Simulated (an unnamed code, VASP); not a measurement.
## Two plane-wave programs on GaAg3

```
Ga Ag
1.0
     4.03762    0.00000    0.00000
     0.00000    4.03762    0.00000
     0.00000    0.00000    4.03762
Ga Ag
1 3
Direct
  0.00000 0.00000 0.00000
  0.50000 0.00000 0.50000
  0.00000 0.50000 0.50000
  0.50000 0.50000 0.00000
```

The cell comes from a database or a generator and needn't be the stable form of this composition.

Alike in both runs: functional PBEsol; k mesh 3 × 3 × 3; occupations fermi-dirac, width 0.02 eV; no spin polarisation.

The unnamed code relaxed the structure, and its values are those at the end. VASP's run is a single point on that final structure, the one shown.

```csv
,VASP,unnamed code
version,VASP 6.6.1,unnamed code
potentials or method,"VASP PAW PBE potentials, release 64 (Ga_d, Ag)","plane waves, PAW"
plane-wave cutoff (eV),520,422
valence electrons in the cell,46,70
```

|  | VASP | unnamed code | unnamed code less VASP |
| --- | --- | --- | --- |
| pressure (GPa) | -0.1 | 0.0 | +0.11 |

The two sets of potentials don't hold the same shells in valence.

Caveats: the k mesh is coarse (spacing up to 0.52 Å⁻¹), so the values aren't converged; the PAW data sets were made with another functional, which shifts forces and pressure a little (VASP).
